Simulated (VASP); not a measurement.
# K2LiAlH6 (Fm-3m) in VASP: notebook

The runs below take K2LiAlH6 through relaxation of the atoms, with PBEsol.

Everything below comes from runs of VASP 6.6.1. Logs are shortened: lines on timing, memory, paths and dates and some standing lists are left out, and cuts for length are marked.

### 1 The cell of the first run

It takes space group Fm-3m (No. 225, cubic). The conventional cell has a = 7.634 Å, b = 7.634 Å, c = 7.634 Å, α = 90.00°, β = 90.00°, γ = 90.00°. Within 3.6 Å of K (site symmetry -43m) lie 12 H at 2.70 Å and 4 Li at 3.31 Å and 4 Al at 3.31 Å. Li (site symmetry m-3m) has 6 H at 2.05 Å within 2.7 Å. Al (site symmetry m-3m) has 6 H at 1.76 Å within 2.3 Å. Within 2.3 Å of H (site symmetry 4mm) lie 1 Al at 1.76 Å and 1 Li at 2.05 Å.

### 2 Relaxation of the atoms, PBEsol (11.12 Å³/atom)

INCAR

```
SYSTEM = K2LiAlH6
ALGO = Normal
EDIFF = 1E-6
EDIFFG = -0.01
ENCUT = 520
GGA = PS
IBRION = 2
ISIF = 2
ISMEAR = 0
LASPH = .TRUE.
LCHARG = .FALSE.
LREAL = .FALSE.
LWAVE = .FALSE.
NELM = 60
NSW = 50
PREC = Accurate
SIGMA = 0.02
```

KPOINTS

```
k-points
0
G
  6 6 6
  0 0 0
```

POSCAR

```
K2LiAlH6
1.0
    0.0000000000      3.8171883256      3.8171883256
    3.8171883256      0.0000000000      3.8171883256
    3.8171883256      3.8171883256      0.0000000000
K Li Al H
2 1 1 6
Direct
    0.7500000000      0.7500000000      0.7500000000
    0.2500000000      0.2500000000      0.2500000000
    0.5000000000      0.5000000000      0.5000000000
    0.0000000000      0.0000000000      0.0000000000
    0.7688618151      0.2311381849      0.2311381849
    0.7688618151      0.2311381849      0.7688618151
    0.2311381849      0.7688618151      0.7688618151
    0.2311381849      0.7688618151      0.2311381849
    0.2311381849      0.2311381849      0.7688618151
    0.7688618151      0.7688618151      0.2311381849
```

Potentials or basis: VASP PAW PBE potentials, release 64 (K_sv, Li_sv, Al, H).

Launch:

```bash
cat potpaw_PBE.64/K_sv/POTCAR potpaw_PBE.64/Li_sv/POTCAR potpaw_PBE.64/Al/POTCAR potpaw_PBE.64/H/POTCAR > POTCAR
mpirun -np 1 vasp_std > vasp.out
```

OUTCAR:

```text
SYSTEM = K2LiAlH6
   EDIFF = 1E-6
   EDIFFG = -0.01
   ENCUT = 520
   GGA = PS
   IBRION = 2
   ISIF = 2
   ISMEAR = 0
   LASPH = .TRUE.
   LREAL = .FALSE.
   NELM = 60
   NSW = 50
   PREC = Accurate

 ion  position               nearest neighbor table
   1  0.750  0.750  0.750-   4 3.31   4 3.31   4 3.31   4 3.31
   2  0.250  0.250  0.250-   4 3.31   4 3.31   4 3.31   4 3.31
   3  0.500  0.500  0.500-
   4  0.000  0.000  0.000-   5 1.76   6 1.76   7 1.76   8 1.76   9 1.76  10 1.76   1 3.31   1 3.31
                             1 3.31   2 3.31   1 3.31   2 3.31   2 3.31   2 3.31
   5  0.769  0.231  0.231-   4 1.76
   6  0.769  0.231  0.769-   4 1.76
   7  0.231  0.769  0.769-   4 1.76
   8  0.231  0.769  0.231-   4 1.76
   9  0.231  0.231  0.769-   4 1.76
  10  0.769  0.769  0.231-   4 1.76

  LATTYP: Found a face centered cubic cell.
 ALAT       =     7.6343766512

  Lattice vectors:

 A1 = (   0.0000000000,   3.8171883256,   3.8171883256)
 A2 = (   3.8171883256,   0.0000000000,   3.8171883256)
 A3 = (   3.8171883256,   3.8171883256,   0.0000000000)

Analysis of symmetry for initial positions (statically):
=====================================================================
 Subroutine PRICEL returns:
 Original cell was already a primitive cell.

 Routine SETGRP: Setting up the symmetry group for a
 face centered cubic supercell.

 Subroutine GETGRP returns: Found 48 space group operations
 (whereof 48 operations were pure point group operations)
 out of a pool of 48 trial point group operations.

The static configuration has the point symmetry O_h .

Analysis of symmetry for dynamics (positions and initial velocities):
=====================================================================
 Subroutine PRICEL returns:
 Original cell was already a primitive cell.

 Routine SETGRP: Setting up the symmetry group for a
 face centered cubic supercell.

 Subroutine GETGRP returns: Found 48 space group operations
 (whereof 48 operations were pure point group operations)
 out of a pool of 48 trial point group operations.

The dynamic configuration has the point symmetry O_h .

 Subroutine INISYM returns: Found 48 space group operations
 (whereof 48 operations are pure point group operations),
 and found     1 'primitive' translations

----------------------------------------------------------------------------------------

                                     Primitive cell

  volume of cell :     111.2399

  direct lattice vectors                    reciprocal lattice vectors
     0.000000000  3.817188326  3.817188326    -0.130986464  0.130986464  0.130986464
     3.817188326  0.000000000  3.817188326     0.130986464 -0.130986464  0.130986464
     3.817188326  3.817188326  0.000000000     0.130986464  0.130986464 -0.130986464

  length of vectors
     5.398319500  5.398319500  5.398319500     0.226875210  0.226875210  0.226875210

  position of ions in fractional coordinates (direct lattice)
     0.750000000  0.750000000  0.750000000
     0.250000000  0.250000000  0.250000000
     0.500000000  0.500000000  0.500000000
     0.000000000  0.000000000  0.000000000
     0.768861815  0.231138185  0.231138185
     0.768861815  0.231138185  0.768861815
     0.231138185  0.768861815  0.768861815
     0.231138185  0.768861815  0.231138185
     0.231138185  0.231138185  0.768861815
     0.768861815  0.768861815  0.231138185

  ion indices of the primitive-cell ions
   primitive index   ion index
                 1           1
                 2           2
                 3           3
                 4           4
                 5           5
                 6           6
                 7           7
                 8           8
                 9           9
                10          10

----------------------------------------------------------------------------------------

 KPOINTS: k-points

Automatic generation of k-mesh.
 Grid dimensions read from file:
 generate k-points for:    6    6    6

 Generating k-lattice:

  Cartesian coordinates                     Fractional coordinates (reciprocal lattice)
    -0.021831077  0.021831077  0.021831077     0.166666667  0.000000000  0.000000000
     0.021831077 -0.021831077  0.021831077     0.000000000  0.166666667  0.000000000
     0.021831077  0.021831077 -0.021831077     0.000000000  0.000000000  0.166666667

  Length of vectors
     0.037812535  0.037812535  0.037812535

  Shift w.r.t. Gamma in fractional coordinates (k-lattice)
     0.000000000  0.000000000  0.000000000

 Subroutine IBZKPT returns following result:
 ===========================================

 Found     16 irreducible k-points:

 Following reciprocal coordinates:
            Coordinates               Weight
  0.000000  0.000000  0.000000      1.000000
  0.166667  0.000000  0.000000      8.000000
  0.333333  0.000000  0.000000      8.000000
  0.500000  0.000000  0.000000      4.000000
  0.166667  0.166667  0.000000      6.000000
  0.333333  0.166667  0.000000     24.000000
[... 8 lines left out ...]
 -0.333333  0.333333  0.166667     24.000000
 -0.333333  0.500000  0.166667     12.000000
   k-points           NKPTS =     16   k-points in BZ     NKDIM =     16   number of bands    NBANDS=     21
   number of dos      NEDOS =    301   number of ions     NIONS =     10
   total plane-waves  NPLWV =  64000
   dimension x,y,z NGX =    40 NGY =   40 NGZ =   40
   dimension x,y,z NGXF=    80 NGYF=   80 NGZF=   80
   ions per type =               2   1   1   6
   NGX,Y,Z   is equivalent  to a cutoff of  12.32, 12.32, 12.32 a.u.
   NGXF,Y,Z  is equivalent  to a cutoff of  24.64, 24.64, 24.64 a.u.
 SYSTEM =  K2LiAlH6
   PREC   = accura    normal or accurate (medium, high low for compatibility)
   ISTART =      0    job   : 0-new  1-cont  2-samecut
   ICHARG =      2    charge: 1-file 2-atom 10-const
   ISPIN  =      1    spin polarized calculation?
   LNONCOLLINEAR =      F non collinear calculations
   LSORBIT =      F    spin-orbit coupling
   LASPH  =      T    aspherical Exc in radial PAW
   ENCUT  =  520.0 eV  38.22 Ry    6.18 a.u.  10.04 10.04 10.04*2*pi/ulx,y,z
   NELM   =     60;   NELMIN=  2; NELMDL= -5     # of ELM steps
   EDIFF  = 0.1E-05   stopping-criterion for ELM
   LREAL  =      F    real-space projection
   EDIFFG = -.1E-01   stopping-criterion for IOM
   NSW    =     50    number of steps for IOM
   IBRION =      2    ionic relax: 0-MD 1-quasi-New 2-CG
   NFREE  =      1    steps in history (QN), initial steepest desc. (CG)
   ISIF   =      2    stress and relaxation
   ISYM   =      2    0-nonsym 1-usesym 2-fastsym
   POTIM  = 0.5000    time-step for ionic-motion
   TEBEG  =    0.0;   TEEND  =   0.0 temperature during run
   PSTRESS=    0.0 pullay stress
   NELECT =      30.0000    total number of electrons
   NUPDOWN=      -1.0000    fix difference up-down
   EMIN   =  10.00;   EMAX   =-10.00  energy-range for DOS
   EFERMI =   0.00;   METHOD = LEGACY
   ISMEAR =     0;   SIGMA  =   0.02  broadening in eV -4-tet -1-fermi 0-gaus
   EFERMI_NEDOS =   21; number of points for ismear=-14 and -15
   IALGO  =     38    algorithm
   IMIX   =      4    mixing-type and parameters
     AMIX     =   0.40;   BMIX     =  1.00
     AMIX_MAG =   1.60;   BMIX_MAG =  1.00
  volume/ion in A,a.u.               =      11.12        75.07
  Fermi-wavevector in a.u.,A,eV,Ry     =   1.057698  1.998759 15.221177  1.118725
  Thomas-Fermi vector in A             =   2.192980
   LORBIT       =      0    0 simple, 1 ext, 2 COOP (PROOUT), +10 PAW based schemes
   GGA     = PS    functional components
   LHFCALC =     F    Hartree Fock is set to
   AEXX    =    0.0000 exact exchange contribution
   IVDW    =     0    specifies the selected vdW correction
   LEPSILON=     F    determine dielectric tensor
   LRPA    =     F    only Hartree local field effects (RPA)
 conjugate gradient relaxation of ions
 non-spin polarized calculation
 Gauss-broadening in eV      SIGMA  =   0.02
  energy-cutoff  :      520.00
  volume of cell :      111.24
 maximum number of plane-waves:      3024
   NGX = 21   NGY = 21   NGZ = 21

--------------------------------------- Ionic step        1  -------------------------------------------

 number of electron      29.9999988 magnetization

 Free energy of the ion-electron system (eV)
  ---------------------------------------------------
  ext. energy  EPLUGINS =         0.00000000
  ---------------------------------------------------
  free energy    TOTEN  =       -30.94663387 eV

  energy without entropy =      -30.94663387  energy(sigma->0) =      -30.94663387

------------------------ aborting loop because EDIFF is reached ----------------------------------------

  FORCE on cell =-STRESS in cart. coord.  units (eV):
  Direction    XX          YY          ZZ          XY          YZ          ZX
  --------------------------------------------------------------------------------------
  -------------------------------------------------------------------------------------
  Total        0.9211076      0.9211076      0.9211076      0.0000000      0.0000000      0.0000000
  in kB       13.2666172     13.2666172     13.2666172      0.0000000      0.0000000      0.0000000
  external PRESSURE =      13.2666172 kB  Pullay stress =       0.0000000 kB

 VOLUME and BASIS-vectors are now :
 -----------------------------------------------------------------------------
  energy-cutoff  :      520.00
  volume of cell :      111.24
      direct lattice vectors                 reciprocal lattice vectors
     0.000000000  3.817188326  3.817188326    -0.130986464  0.130986464  0.130986464
     3.817188326  0.000000000  3.817188326     0.130986464 -0.130986464  0.130986464
     3.817188326  3.817188326  0.000000000     0.130986464  0.130986464 -0.130986464
[... 46 lines left out ...]
 -----------------------------------------------------------------------------------
      5.72578      5.72578      5.72578         0.000000     -0.000000      0.000000
      1.90859      1.90859      1.90859         0.000000     -0.000000     -0.000000
      3.81719      3.81719      3.81719         0.000000     -0.000000      0.000000
      3.81719      0.00000      3.81719         0.000000     -0.000000     -0.000000
      1.76894      3.81719      3.81719         0.052824     -0.000000      0.000000
      3.81719      5.86544      3.81719         0.000000     -0.052824      0.000000
      5.86544      3.81719      3.81719        -0.052824     -0.000000      0.000000
      3.81719      1.76894      3.81719         0.000000      0.052824      0.000000
      3.81719      3.81719      1.76894         0.000000     -0.000000      0.052824
      3.81719      3.81719      5.86544         0.000000     -0.000000     -0.052824
 -----------------------------------------------------------------------------------
    total drift:                               -0.000000     -0.000000      0.000000

  FREE ENERGIE OF THE ION-ELECTRON SYSTEM (eV)
  ---------------------------------------------------
  free  energy   TOTEN  =       -30.9484869366 eV

  energy  without entropy=      -30.9484869366  energy(sigma->0) =      -30.94848694

--------------------------------------- Ionic step        3  -------------------------------------------

 number of electron      29.9999989 magnetization

 Free energy of the ion-electron system (eV)
  ---------------------------------------------------
  ext. energy  EPLUGINS =         0.00000000
  ---------------------------------------------------
  free energy    TOTEN  =       -30.94945893 eV

  energy without entropy =      -30.94945893  energy(sigma->0) =      -30.94945893

 E-fermi :   0.9031     XC(G=0):  -8.9307

 val. band max:        0.6802076780   @ k =   0.5000   0.5000   0.0000
 cond. band min:       3.1003411551   @ k =   0.0000   0.0000   0.0000
 fundamental gap:      2.4201334771
 Fermi energy:         0.9031396079

 k-point     1 :       0.0000    0.0000    0.0000
  band No.  band energies     occupation
      1     -43.7875      2.00000
      2     -28.1612      2.00000
      3     -28.0922      2.00000
      4     -11.8836      2.00000
      5     -11.8836      2.00000
      6     -11.8836      2.00000
[... 13 lines left out ...]
     20       6.7117      0.00000
     21       6.7117      0.00000
[... 380 lines left out ...]
 POSITION                                       TOTAL-FORCE (eV/Angst)
 -----------------------------------------------------------------------------------
      5.72578      5.72578      5.72578         0.000000      0.000000      0.000000
      1.90859      1.90859      1.90859        -0.000000     -0.000000     -0.000000
      3.81719      3.81719      3.81719         0.000000     -0.000000      0.000000
      0.00000      0.00000      0.00000         0.000000     -0.000000     -0.000000
      1.77577      3.81719      3.81719        -0.005065     -0.000000      0.000000
      3.81719      5.85861      3.81719         0.000000      0.005065      0.000000
      5.85861      3.81719      3.81719         0.005065     -0.000000      0.000000
      3.81719      1.77577      3.81719         0.000000     -0.005065      0.000000
      3.81719      3.81719      1.77577         0.000000     -0.000000     -0.005065
      3.81719      3.81719      5.85861         0.000000     -0.000000      0.005065
 -----------------------------------------------------------------------------------
    total drift:                               -0.000000     -0.000000      0.000000

  FREE ENERGIE OF THE ION-ELECTRON SYSTEM (eV)
  ---------------------------------------------------
  free  energy   TOTEN  =       -30.9494589338 eV

  energy  without entropy=      -30.9494589338  energy(sigma->0) =      -30.94945893

 reached required accuracy - stopping structural energy minimisation
```

It took 55 s on 1 thread of Intel Xeon Platinum 8375C at 2.90GHz (Ice Lake), shared host; peak memory 0.26 GiB.

What came out:

```yaml
Free_energy: -30.9495 eV
Energy_gained_by_relaxing: 0.3 meV/atom
Ionic_steps: 3
Largest_force_after_relaxing: 0.005 eV/Å
Band_gap_on_the_k_mesh: 2.42 eV (least direct gap 3.02 eV)
```

Forces in eV/Å, atoms in the order of the input:
```
K    0.000  0.000  0.000
K    0.000  0.000  0.000
Li   0.000  0.000  0.000
Al   0.000  0.000  0.000
H   -0.005  0.000  0.000
H    0.000  0.005  0.000
H    0.005  0.000  0.000
H    0.000 -0.005  0.000
H    0.000  0.000 -0.005
H    0.000  0.000  0.005
```

The path:
```
step  energy change (eV)  largest force (eV/Å)  pressure (GPa)
   1              0.0000                0.0900            1.33
   2             -0.0019                0.0528            1.21
   3             -0.0028                0.0051            1.04
```

Final structure:
```xyz
10
Lattice="0.0000 3.8172 3.8172 3.8172 0.0000 3.8172 3.8172 3.8172 0.0000" Properties=species:S:1:pos:R:3 pbc="T T T"
K     5.7258    5.7258    5.7258
K     1.9086    1.9086    1.9086
Li    3.8172    3.8172    3.8172
Al    0.0000    0.0000    0.0000
H     1.7758    3.8172    3.8172
H     3.8172    5.8586    3.8172
H     5.8586    3.8172    3.8172
H     3.8172    1.7758    3.8172
H     3.8172    3.8172    1.7758
H     3.8172    3.8172    5.8586
```

Caveat: the cutoff is under 1.25 times the usual one of these potentials, so pressure, stress and relaxed cells hold a basis-set (Pulay) error; the PAW data sets were made with another functional, which shifts forces and pressure a little. A k mesh can miss the band edges.

(Part 1 of 2 ends here.)
